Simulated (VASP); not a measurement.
# Zn2GeS3 (P3m1) in VASP: single point with PBEsol

Aim: the single point of Zn2GeS3 with PBEsol.

Everything below comes from runs of VASP 6.6.1. Logs are shortened: lines on timing, memory, paths and dates and some standing lists are left out, and cuts for length are marked.

## 1. The crystal as given

The structure is trigonal, space group P3m1 (No. 156). Conventional cell: a = 3.858 Å, b = 3.858 Å, c = 10.533 Å, α = 90.00°, β = 90.00°, γ = 120.00°. Around Zn (site symmetry 3m) lie 4 S at 2.34 to 2.45 Å. Zn (site symmetry 3m) is surrounded by 4 S at 2.33 to 2.45 Å. Ge (site symmetry 3m) is surrounded by 3 S at 2.56 Å. S (site symmetry 3m) is surrounded by 3 Zn at 2.34 Å. S (site symmetry 3m) has 4 Zn at 2.33 to 2.45 Å as nearest neighbours. S (site symmetry 3m) has 1 Zn at 2.45 Å and 3 Ge at 2.56 Å as nearest neighbours.

The cell comes from a database or a generator and needn't be the stable form of this composition.

## 2. Single point, PBEsol

Contents of INCAR:

```
SYSTEM = Zn2GeS3
PREC = Accurate
ENCUT = 520
EDIFF = 1E-7
ISMEAR = 0
SIGMA = 0.01
LREAL = .False.
LASPH = .True.
NELM = 100
ALGO = Normal
ISIF = 2
LWAVE = .False.
LCHARG = .False.
GGA = PS
NBANDS = 37
```

Contents of KPOINTS:

```
Automatic mesh
0
Gamma
  6 6 2
  0 0 0
```

Contents of POSCAR:

```
Zn2GeS3
1.0
    3.8580241800      0.0000000000      0.0000000000
   -1.9290120900      3.3411469500      0.0000000000
    0.0000000000      0.0000000000     10.5328850000
Zn Ge S
2 1 3
Direct
    0.6666666704      0.3333333303      0.3515410004
    0.3333333296      0.6666666697      0.6481970002
    0.0000000000      0.0000000000      0.9999759999
    0.0000000000      0.0000000000      0.2846839997
    0.6666666704      0.3333333303      0.5844610000
    0.3333333296      0.6666666697      0.8811409998
```

Potentials or basis: VASP PAW PBE potentials, release 64 (Zn, Ge_d, S).

Launch:

```bash
> cat potpaw_PBE.64/Zn/POTCAR potpaw_PBE.64/Ge_d/POTCAR potpaw_PBE.64/S/POTCAR > POTCAR
> mpirun -np 1 vasp_std > vasp.out
```

OUTCAR:

```text
SYSTEM = Zn2GeS3
   PREC = Accurate
   ENCUT = 520
   EDIFF = 1E-7
   ISMEAR = 0
   LREAL = .False.
   LASPH = .True.
   NELM = 100
   ISIF = 2
   GGA = PS

 ion  position               nearest neighbor table
   1  0.667  0.333  0.352-   4 2.34   4 2.34   4 2.34   5 2.45
   2  0.333  0.667  0.648-   5 2.33   5 2.33   5 2.33   6 2.45
   3  0.000  0.000  1.000-   6 2.56   6 2.56   6 2.56
   4  0.000  0.000  0.285-   1 2.34   1 2.34   1 2.34
   5  0.667  0.333  0.584-   2 2.33   2 2.33   2 2.33   1 2.45
   6  0.333  0.667  0.881-   2 2.45   3 2.56   3 2.56   3 2.56

  LATTYP: Found a hexagonal cell.
 ALAT       =     3.8580241800
 C/A-ratio  =     2.7301241539

  Lattice vectors:

 A1 = (   3.8580241800,   0.0000000000,   0.0000000000)
 A2 = (  -1.9290120900,   3.3411469500,   0.0000000000)
 A3 = (   0.0000000000,   0.0000000000,  10.5328850000)

Analysis of symmetry for initial positions (statically):
=====================================================================
 Subroutine PRICEL returns:
 Original cell was already a primitive cell.

 Routine SETGRP: Setting up the symmetry group for a
 hexagonal supercell.

 Subroutine GETGRP returns: Found  6 space group operations
 (whereof  6 operations were pure point group operations)
 out of a pool of 24 trial point group operations.

The static configuration has the point symmetry C_3v.

Analysis of symmetry for dynamics (positions and initial velocities):
=====================================================================
 Subroutine PRICEL returns:
 Original cell was already a primitive cell.

 Routine SETGRP: Setting up the symmetry group for a
 hexagonal supercell.

 Subroutine GETGRP returns: Found  6 space group operations
 (whereof  6 operations were pure point group operations)
 out of a pool of 24 trial point group operations.

The dynamic configuration has the point symmetry C_3v.

 Subroutine INISYM returns: Found  6 space group operations
 (whereof  6 operations are pure point group operations),
 and found     1 'primitive' translations

----------------------------------------------------------------------------------------

                                     Primitive cell

  volume of cell :     135.7713

  direct lattice vectors                    reciprocal lattice vectors
     3.858024180  0.000000000  0.000000000     0.259200034  0.149649210  0.000000000
    -1.929012090  3.341146950  0.000000000     0.000000000  0.299298419  0.000000000
     0.000000000  0.000000000 10.532885000     0.000000000  0.000000000  0.094940750

  length of vectors
     3.858024180  3.858024181 10.532885000     0.299298419  0.299298419  0.094940750

  position of ions in fractional coordinates (direct lattice)
     0.666666670  0.333333330  0.351541000
     0.333333330  0.666666670  0.648197000
     0.000000000  0.000000000  0.999976000
     0.000000000  0.000000000  0.284684000
     0.666666670  0.333333330  0.584461000
     0.333333330  0.666666670  0.881141000

  ion indices of the primitive-cell ions
   primitive index   ion index
                 1           1
                 2           2
                 3           3
                 4           4
                 5           5
                 6           6

----------------------------------------------------------------------------------------

 KPOINTS: Automatic mesh

Automatic generation of k-mesh.
 Grid dimensions read from file:
 generate k-points for:    6    6    2

 Generating k-lattice:

  Cartesian coordinates                     Fractional coordinates (reciprocal lattice)
     0.043200006  0.024941535  0.000000000     0.166666667  0.000000000  0.000000000
     0.000000000  0.049883070  0.000000000     0.000000000  0.166666667  0.000000000
     0.000000000  0.000000000  0.047470375     0.000000000  0.000000000  0.500000000

  Length of vectors
     0.049883070  0.049883070  0.047470375

  Shift w.r.t. Gamma in fractional coordinates (k-lattice)
     0.000000000  0.000000000  0.000000000

 Subroutine IBZKPT returns following result:
 ===========================================

 Found     14 irreducible k-points:

 Following reciprocal coordinates:
            Coordinates               Weight
  0.000000  0.000000  0.000000      1.000000
  0.166667 -0.000000  0.000000      6.000000
  0.333333  0.000000  0.000000      6.000000
  0.500000  0.000000  0.000000      3.000000
  0.166667  0.166667  0.000000      6.000000
  0.333333  0.166667  0.000000     12.000000
  0.333333  0.333333  0.000000      2.000000
  0.000000  0.000000  0.500000      1.000000
  0.166667 -0.000000  0.500000      6.000000
  0.333333  0.000000  0.500000      6.000000
  0.500000  0.000000  0.500000      3.000000
  0.166667  0.166667  0.500000      6.000000
  0.333333  0.166667  0.500000     12.000000
  0.333333  0.333333  0.500000      2.000000
   k-points           NKPTS =     14   k-points in BZ     NKDIM =     14   number of bands    NBANDS=     37
   number of dos      NEDOS =    301   number of ions     NIONS =      6
   total plane-waves  NPLWV =  72000
   dimension x,y,z NGX =    30 NGY =   30 NGZ =   80
   dimension x,y,z NGXF=    60 NGYF=   60 NGZF=  160
   ions per type =               2   1   3
   NGX,Y,Z   is equivalent  to a cutoff of  12.93, 12.93, 12.63 a.u.
   NGXF,Y,Z  is equivalent  to a cutoff of  25.85, 25.85, 25.25 a.u.
 SYSTEM =  Zn2GeS3
   PREC   = accura    normal or accurate (medium, high low for compatibility)
   ISTART =      0    job   : 0-new  1-cont  2-samecut
   ICHARG =      2    charge: 1-file 2-atom 10-const
   ISPIN  =      1    spin polarized calculation?
   LNONCOLLINEAR =      F non collinear calculations
   LSORBIT =      F    spin-orbit coupling
   LASPH  =      T    aspherical Exc in radial PAW
   ENCUT  =  520.0 eV  38.22 Ry    6.18 a.u.   7.17  7.17 19.58*2*pi/ulx,y,z
   NELM   =    100;   NELMIN=  2; NELMDL= -5     # of ELM steps
   EDIFF  = 0.1E-06   stopping-criterion for ELM
   LREAL  =      F    real-space projection
   EDIFFG = 0.1E-05   stopping-criterion for IOM
   NSW    =      0    number of steps for IOM
   IBRION =     -1    ionic relax: 0-MD 1-quasi-New 2-CG
   NFREE  =      0    steps in history (QN), initial steepest desc. (CG)
   ISIF   =      2    stress and relaxation
   ISYM   =      2    0-nonsym 1-usesym 2-fastsym
   POTIM  = 0.5000    time-step for ionic-motion
   TEBEG  =    0.0;   TEEND  =   0.0 temperature during run
   PSTRESS=    0.0 pullay stress
   NELECT =      56.0000    total number of electrons
   NUPDOWN=      -1.0000    fix difference up-down
   EMIN   =  10.00;   EMAX   =-10.00  energy-range for DOS
   EFERMI =   0.00;   METHOD = LEGACY
   ISMEAR =     0;   SIGMA  =   0.01  broadening in eV -4-tet -1-fermi 0-gaus
   EFERMI_NEDOS =   21; number of points for ismear=-14 and -15
   IALGO  =     38    algorithm
   IMIX   =      4    mixing-type and parameters
     AMIX     =   0.40;   BMIX     =  1.00
     AMIX_MAG =   1.60;   BMIX_MAG =  1.00
  volume/ion in A,a.u.               =      22.63       152.70
  Fermi-wavevector in a.u.,A,eV,Ry     =   1.218620  2.302857 20.205116  1.485034
  Thomas-Fermi vector in A             =   2.353900
   LORBIT       =      0    0 simple, 1 ext, 2 COOP (PROOUT), +10 PAW based schemes
   GGA     = PS    functional components
   LHFCALC =     F    Hartree Fock is set to
   AEXX    =    0.0000 exact exchange contribution
   IVDW    =     0    specifies the selected vdW correction
   LEPSILON=     F    determine dielectric tensor
   LRPA    =     F    only Hartree local field effects (RPA)
 non-spin polarized calculation
 Gauss-broadening in eV      SIGMA  =   0.01
  energy-cutoff  :      520.00
  volume of cell :      135.77
 maximum number of plane-waves:      3684
 NGX is ok and might be reduce to    30
   NGX = 15   NGY = 15   NGZ = 39

 number of electron      56.0000010 magnetization

 Free energy of the ion-electron system (eV)
  ---------------------------------------------------
  ext. energy  EPLUGINS =         0.00000000
  ---------------------------------------------------
  free energy    TOTEN  =       -24.16033082 eV

  energy without entropy =      -24.16033082  energy(sigma->0) =      -24.16033082

 E-fermi :   2.3931     XC(G=0):  -9.3408

 val. band max:        2.2750956787   @ k =   0.1667  -0.0000   0.5000
 cond. band min:       3.2891107862   @ k =   0.5000   0.0000   0.0000
 fundamental gap:      1.0140151075
 Fermi energy:         2.3930642966

 k-point     1 :       0.0000    0.0000    0.0000
  band No.  band energies     occupation
      1     -22.3788      2.00000
      2     -22.3788      2.00000
      3     -22.3523      2.00000
      4     -22.3523      2.00000
      5     -22.3472      2.00000
      6     -11.5262      2.00000
[... 29 lines left out ...]
     36       8.5143      0.00000
     37       9.1056      0.00000

 k-point     2 :       0.1667   -0.0000    0.0000
  band No.  band energies     occupation
      1     -22.3796      2.00000
      2     -22.3768      2.00000
      3     -22.3535      2.00000
      4     -22.3525      2.00000
      5     -22.3459      2.00000
      6     -11.3166      2.00000
[... 29 lines left out ...]
     36       8.6864      0.00000
     37       9.0563      0.00000

 k-point     3 :       0.3333    0.0000    0.0000
  band No.  band energies     occupation
      1     -22.3813      2.00000
      2     -22.3727      2.00000
      3     -22.3556      2.00000
      4     -22.3528      2.00000
      5     -22.3432      2.00000
      6     -10.8057      2.00000
[... 29 lines left out ...]
     36       9.1465      0.00000
     37       9.8020      0.00000
[... 361 lines left out ...]
 k-point    13 :       0.3333    0.1667    0.5000
  band No.  band energies     occupation
      1     -22.3806      2.00000
      2     -22.3722      2.00000
      3     -22.3560      2.00000
      4     -22.3536      2.00000
      5     -22.3421      2.00000
      6     -10.4811      2.00000
[... 29 lines left out ...]
     36       8.7820      0.00000
     37       9.1435      0.00000

 k-point    14 :       0.3333    0.3333    0.5000
  band No.  band energies     occupation
      1     -22.3789      2.00000
      2     -22.3733      2.00000
      3     -22.3552      2.00000
      4     -22.3549      2.00000
      5     -22.3416      2.00000
      6     -10.2969      2.00000
[... 29 lines left out ...]
     36       9.2599      0.00000
     37       9.9004      0.00000

------------------------ aborting loop because EDIFF is reached ----------------------------------------

  FORCE on cell =-STRESS in cart. coord.  units (eV):
  Direction    XX          YY          ZZ          XY          YZ          ZX
  --------------------------------------------------------------------------------------
  -------------------------------------------------------------------------------------
  Total       -2.3558559     -2.3558559     -2.0113060     -0.0000000     -0.0000000      0.0000000
  in kB      -27.8004248    -27.8004248    -23.7345427     -0.0000000     -0.0000000      0.0000000
  external PRESSURE =     -26.4451308 kB  Pullay stress =       0.0000000 kB

 VOLUME and BASIS-vectors are now :
 -----------------------------------------------------------------------------
  energy-cutoff  :      520.00
  volume of cell :      135.77
      direct lattice vectors                 reciprocal lattice vectors
     3.858024180  0.000000000  0.000000000     0.259200034  0.149649210  0.000000000
    -1.929012090  3.341146950  0.000000000     0.000000000  0.299298419  0.000000000
     0.000000000  0.000000000 10.532885000     0.000000000  0.000000000  0.094940750

 POSITION                                       TOTAL-FORCE (eV/Angst)
 -----------------------------------------------------------------------------------
      1.92901      1.11372      3.70274        -0.000000      0.000000      0.058488
     -0.00000      2.22743      6.82738         0.000000     -0.000000      0.004894
      0.00000      0.00000     10.53263         0.000000      0.000000     -0.076092
      0.00000      0.00000      2.99854         0.000000      0.000000      0.073909
      1.92901      1.11372      6.15606         0.000000     -0.000000     -0.034314
     -0.00000      2.22743      9.28096        -0.000000      0.000000     -0.026885
 -----------------------------------------------------------------------------------
    total drift:                                0.000002     -0.000002      0.000018

  FREE ENERGIE OF THE ION-ELECTRON SYSTEM (eV)
  ---------------------------------------------------
  free  energy   TOTEN  =       -24.1603308175 eV

  energy  without entropy=      -24.1603308175  energy(sigma->0) =      -24.16033082
```

Wall time 82 s (1 thread of Intel Xeon Platinum 8488C (Sapphire Rapids), shared host); peak memory 0.28 GiB.

Results:

| Item | Value |
| --- | --- |
| Free energy | -24.1603 eV |
| Pressure | -2.6 GPa |
| Largest force | 0.076 eV/Å |
| Band gap on the k mesh | 1.01 eV, indirect (least direct gap 1.34 eV) |

Forces in eV/Å, atoms in the order of the input:
```
Zn   0.000  0.000  0.058
Zn   0.000  0.000  0.005
Ge   0.000  0.000 -0.076
S    0.000  0.000  0.074
S    0.000  0.000 -0.034
S    0.000  0.000 -0.027
```

Stress tensor (GPa, compression positive):
```
-2.78  0.00  0.00
 0.00 -2.78  0.00
 0.00  0.00 -2.37
```

Caveat: the PAW data sets were made with another functional, which shifts forces and pressure a little.
